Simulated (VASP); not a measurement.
# CdO (Monteponite) (Fm-3m) in VASP: single point with PBEsol

Aim: the single point of CdO (Monteponite) with PBEsol.

Program: VASP 6.6.1. These are calculated values, not measurements. Logs are shortened: lines on timing, memory, paths and dates and some standing lists are left out, and cuts for length are marked.

**1. The cell of the first run**

The structure is cubic, space group Fm-3m (No. 225). The conventional cell has a = 4.699 Å, b = 4.699 Å, c = 4.699 Å, α = 90.00°, β = 90.00°, γ = 90.00°. Cd (site symmetry m-3m) has 6 O at 2.35 Å within 3.1 Å. O (site symmetry m-3m) has 6 Cd at 2.35 Å within 3.1 Å.

**2. Single point, PBEsol, non-collinear spin, zero start, spin-orbit coupling**

Contents of INCAR:

```
PREC = Accurate
ENCUT = 520
EDIFF = 1E-6
ISMEAR = -1
SIGMA = 0.05
LREAL = F
LASPH = T
NELM = 150
ALGO = Normal
ISIF = 2
LWAVE = F
LCHARG = F
MAGMOM = 0 0 0 0 0 0
LORBIT = 11
LSORBIT = T
GGA_COMPAT = F
LORBMOM = T
GGA = PS
NBANDS = 30
```

Contents of KPOINTS:

```
regular mesh
0
Gamma
  8 8 8
```

Contents of POSCAR:

```
CdO
1.0
    0.0000000000      2.3495000000      2.3495000000
    2.3495000000      0.0000000000      2.3495000000
    2.3495000000      2.3495000000      0.0000000000
Cd O
1 1
Direct
    0.0000000000      0.0000000000      0.0000000000
    0.5000000000      0.5000000000      0.5000000000
```

Potentials or basis: VASP PAW PBE potentials, release 64 (Cd, O).

Run with:

```
cat potpaw_PBE.64/Cd/POTCAR potpaw_PBE.64/O/POTCAR > POTCAR
mpirun -np 1 vasp_ncl > vasp.out
```

OUTCAR:

```text
PREC = Accurate
   ENCUT = 520
   EDIFF = 1E-6
   ISMEAR = -1
   LREAL = F
   LASPH = T
   NELM = 150
   ISIF = 2
   LORBIT = 11
   LSORBIT = T
   GGA = PS

 ion  position               nearest neighbor table
   1  0.000  0.000  0.000-   2 2.35   2 2.35   2 2.35   2 2.35   2 2.35   2 2.35
   2  0.500  0.500  0.500-   1 2.35   1 2.35   1 2.35   1 2.35   1 2.35   1 2.35

  LATTYP: Found a face centered cubic cell.
 ALAT       =     4.6990000000

  Lattice vectors:

 A1 = (   0.0000000000,   2.3495000000,   2.3495000000)
 A2 = (   2.3495000000,   0.0000000000,   2.3495000000)
 A3 = (   2.3495000000,   2.3495000000,   0.0000000000)

Analysis of symmetry for initial positions (statically):
[... 5 lines left out ...]
 face centered cubic supercell.

 Subroutine GETGRP returns: Found 48 space group operations
 (whereof 48 operations were pure point group operations)
 out of a pool of 48 trial point group operations.

The static configuration has the point symmetry O_h .

Analysis of symmetry for dynamics (positions and initial velocities):
[... 5 lines left out ...]
 face centered cubic supercell.

 Subroutine GETGRP returns: Found 48 space group operations
 (whereof 48 operations were pure point group operations)
 out of a pool of 48 trial point group operations.

The dynamic configuration has the point symmetry O_h .

Analysis of structural, dynamic, and magnetic symmetry:
=====================================================================
 Subroutine PRICEL returns:
 Original cell was already a primitive cell.

 Routine SETGRP: Setting up the symmetry group for a
 face centered cubic supercell.

 Subroutine GETGRP returns: Found 48 space group operations
 (whereof 48 operations were pure point group operations)
 out of a pool of 48 trial point group operations.

The overall configuration has the point symmetry O_h .

 Subroutine INISYM returns: Found 48 space group operations
 (whereof 48 operations are pure point group operations),
 and found     1 'primitive' translations

----------------------------------------------------------------------------------------

                                     Primitive cell

  volume of cell :      25.9392

  direct lattice vectors                    reciprocal lattice vectors
     0.000000000  2.349500000  2.349500000    -0.212811236  0.212811236  0.212811236
     2.349500000  0.000000000  2.349500000     0.212811236 -0.212811236  0.212811236
     2.349500000  2.349500000  0.000000000     0.212811236  0.212811236 -0.212811236
[... 957 lines left out ...]
      0.00000      0.00000      0.00000         0.000000      0.000000      0.000000
      2.34950      2.34950      2.34950        -0.000000     -0.000000     -0.000000
 -----------------------------------------------------------------------------------
    total drift:                                0.000000      0.000000      0.000000

  FREE ENERGIE OF THE ION-ELECTRON SYSTEM (eV)
  ---------------------------------------------------
  free  energy   TOTEN  =        -8.5305160978 eV

  energy  without entropy=       -8.5295927463  energy(sigma->0) =       -8.53005442

 orbital moment (x)

 # of ion     p       d       tot
 ----------------------------------------
  1         0.000   0.000   0.000
  2         0.000   0.000   0.000
 ----------------------------------------
            0.000   0.000   0.000

 orbital moment (y)

 # of ion     p       d       tot
 ----------------------------------------
  1         0.000   0.000   0.000
  2         0.000   0.000   0.000
 ----------------------------------------
            0.000   0.000   0.000

 orbital moment (z)

 # of ion     p       d       tot
 ----------------------------------------
  1        -0.000   0.000  -0.000
  2         0.000   0.000   0.000
 ----------------------------------------
           -0.000   0.000  -0.000

 Spin-Orbit-Coupling matrix elements

 Ion:    1  E_soc:     -0.0505492
 l=   1
     0.0000000    -0.0017290    -0.0017290
    -0.0017290     0.0000000    -0.0017290
    -0.0017290    -0.0017290     0.0000000
 l=   2
     0.0000000    -0.0013743     0.0000000    -0.0013743    -0.0053215
    -0.0013743     0.0000000    -0.0039911    -0.0013743    -0.0013304
     0.0000000    -0.0039911     0.0000000    -0.0039911     0.0000000
    -0.0013743    -0.0013743    -0.0039911     0.0000000    -0.0013304
    -0.0053215    -0.0013304     0.0000000    -0.0013304     0.0000000
 l=   3
     0.0000000     0.0000000     0.0000000     0.0000000     0.0000000     0.0000000     0.0000000
     0.0000000     0.0000000     0.0000000     0.0000000     0.0000000     0.0000000     0.0000000
     0.0000000     0.0000000     0.0000000     0.0000000     0.0000000     0.0000000     0.0000000
     0.0000000     0.0000000     0.0000000     0.0000000     0.0000000     0.0000000     0.0000000
     0.0000000     0.0000000     0.0000000     0.0000000     0.0000000     0.0000000     0.0000000
     0.0000000     0.0000000     0.0000000     0.0000000     0.0000000     0.0000000     0.0000000
     0.0000000     0.0000000     0.0000000     0.0000000     0.0000000     0.0000000     0.0000000

 Ion:    2  E_soc:     -0.0003965
 l=   1
     0.0000000    -0.0000661    -0.0000661
    -0.0000661     0.0000000    -0.0000661
    -0.0000661    -0.0000661     0.0000000
 l=   2
     0.0000000     0.0000000     0.0000000     0.0000000     0.0000000
     0.0000000     0.0000000     0.0000000     0.0000000     0.0000000
     0.0000000     0.0000000     0.0000000     0.0000000     0.0000000
     0.0000000     0.0000000     0.0000000     0.0000000     0.0000000
     0.0000000     0.0000000     0.0000000     0.0000000     0.0000000
 l=   3
     0.0000000     0.0000000     0.0000000     0.0000000     0.0000000     0.0000000     0.0000000
     0.0000000     0.0000000     0.0000000     0.0000000     0.0000000     0.0000000     0.0000000
     0.0000000     0.0000000     0.0000000     0.0000000     0.0000000     0.0000000     0.0000000
     0.0000000     0.0000000     0.0000000     0.0000000     0.0000000     0.0000000     0.0000000
     0.0000000     0.0000000     0.0000000     0.0000000     0.0000000     0.0000000     0.0000000
     0.0000000     0.0000000     0.0000000     0.0000000     0.0000000     0.0000000     0.0000000
     0.0000000     0.0000000     0.0000000     0.0000000     0.0000000     0.0000000     0.0000000

 total charge

# of ion       s       p       d       tot
------------------------------------------
    1        0.340   0.263   9.646  10.249
    2        1.570   3.335   0.000   4.905
--------------------------------------------------
tot          1.910   3.598   9.646  15.154

 magnetization (x)

# of ion       s       p       d       tot
------------------------------------------
    1        0.000   0.000  -0.000  -0.000
    2        0.000  -0.000   0.000   0.000
--------------------------------------------------
tot          0.000  -0.000  -0.000  -0.000

 magnetization (y)

# of ion       s       p       d       tot
------------------------------------------
    1        0.000   0.000   0.000   0.000
    2        0.000   0.000   0.000   0.000
--------------------------------------------------
tot          0.000   0.000   0.000   0.000

 magnetization (z)

# of ion       s       p       d       tot
------------------------------------------
    1        0.000   0.000   0.000   0.000
    2        0.000   0.000   0.000   0.000
--------------------------------------------------
tot          0.000   0.000   0.000   0.000
```

stdout:

```text
POSCAR found type information on POSCAR CdO
 POSCAR found :  2 types and       2 ions
 scaLAPACK will be used
 -----------------------------------------------------------------------------
|                                                                             |
|                                                                             |
|     You enforced a specific xc type in the INCAR file but a different       |
|     I HOPE YOU KNOW WHAT YOU ARE DOING!                                     |
|                                                                             |
 -----------------------------------------------------------------------------

 LDA part: xc-table for (Slater+PW92), standard interpolation
 POSCAR, INCAR and KPOINTS ok, starting setup
 FFT: planning ... GRIDC
 FFT: planning ... GRID_SOFT
 FFT: planning ... GRID
 WAVECAR not read
 entering main loop
```

It took 68 s on 1 thread of Intel Xeon 6975P-C, shared host; peak memory 0.25 GiB.

What came out:

```yaml
Free_energy: -8.5305 eV
Pressure: 0.7 GPa
Net_moment: 0.00 μB per cell
Valence_electrons_inside_the_program's_atomic_spheres: Cd 10.25; O 4.91
```

Moments on the atoms (μB; x, y, z):
```
Cd  0.00 0.00 0.00
O   0.00 0.00 0.00
```

Caveat: the PAW data sets were made with another functional, which shifts forces and pressure a little.
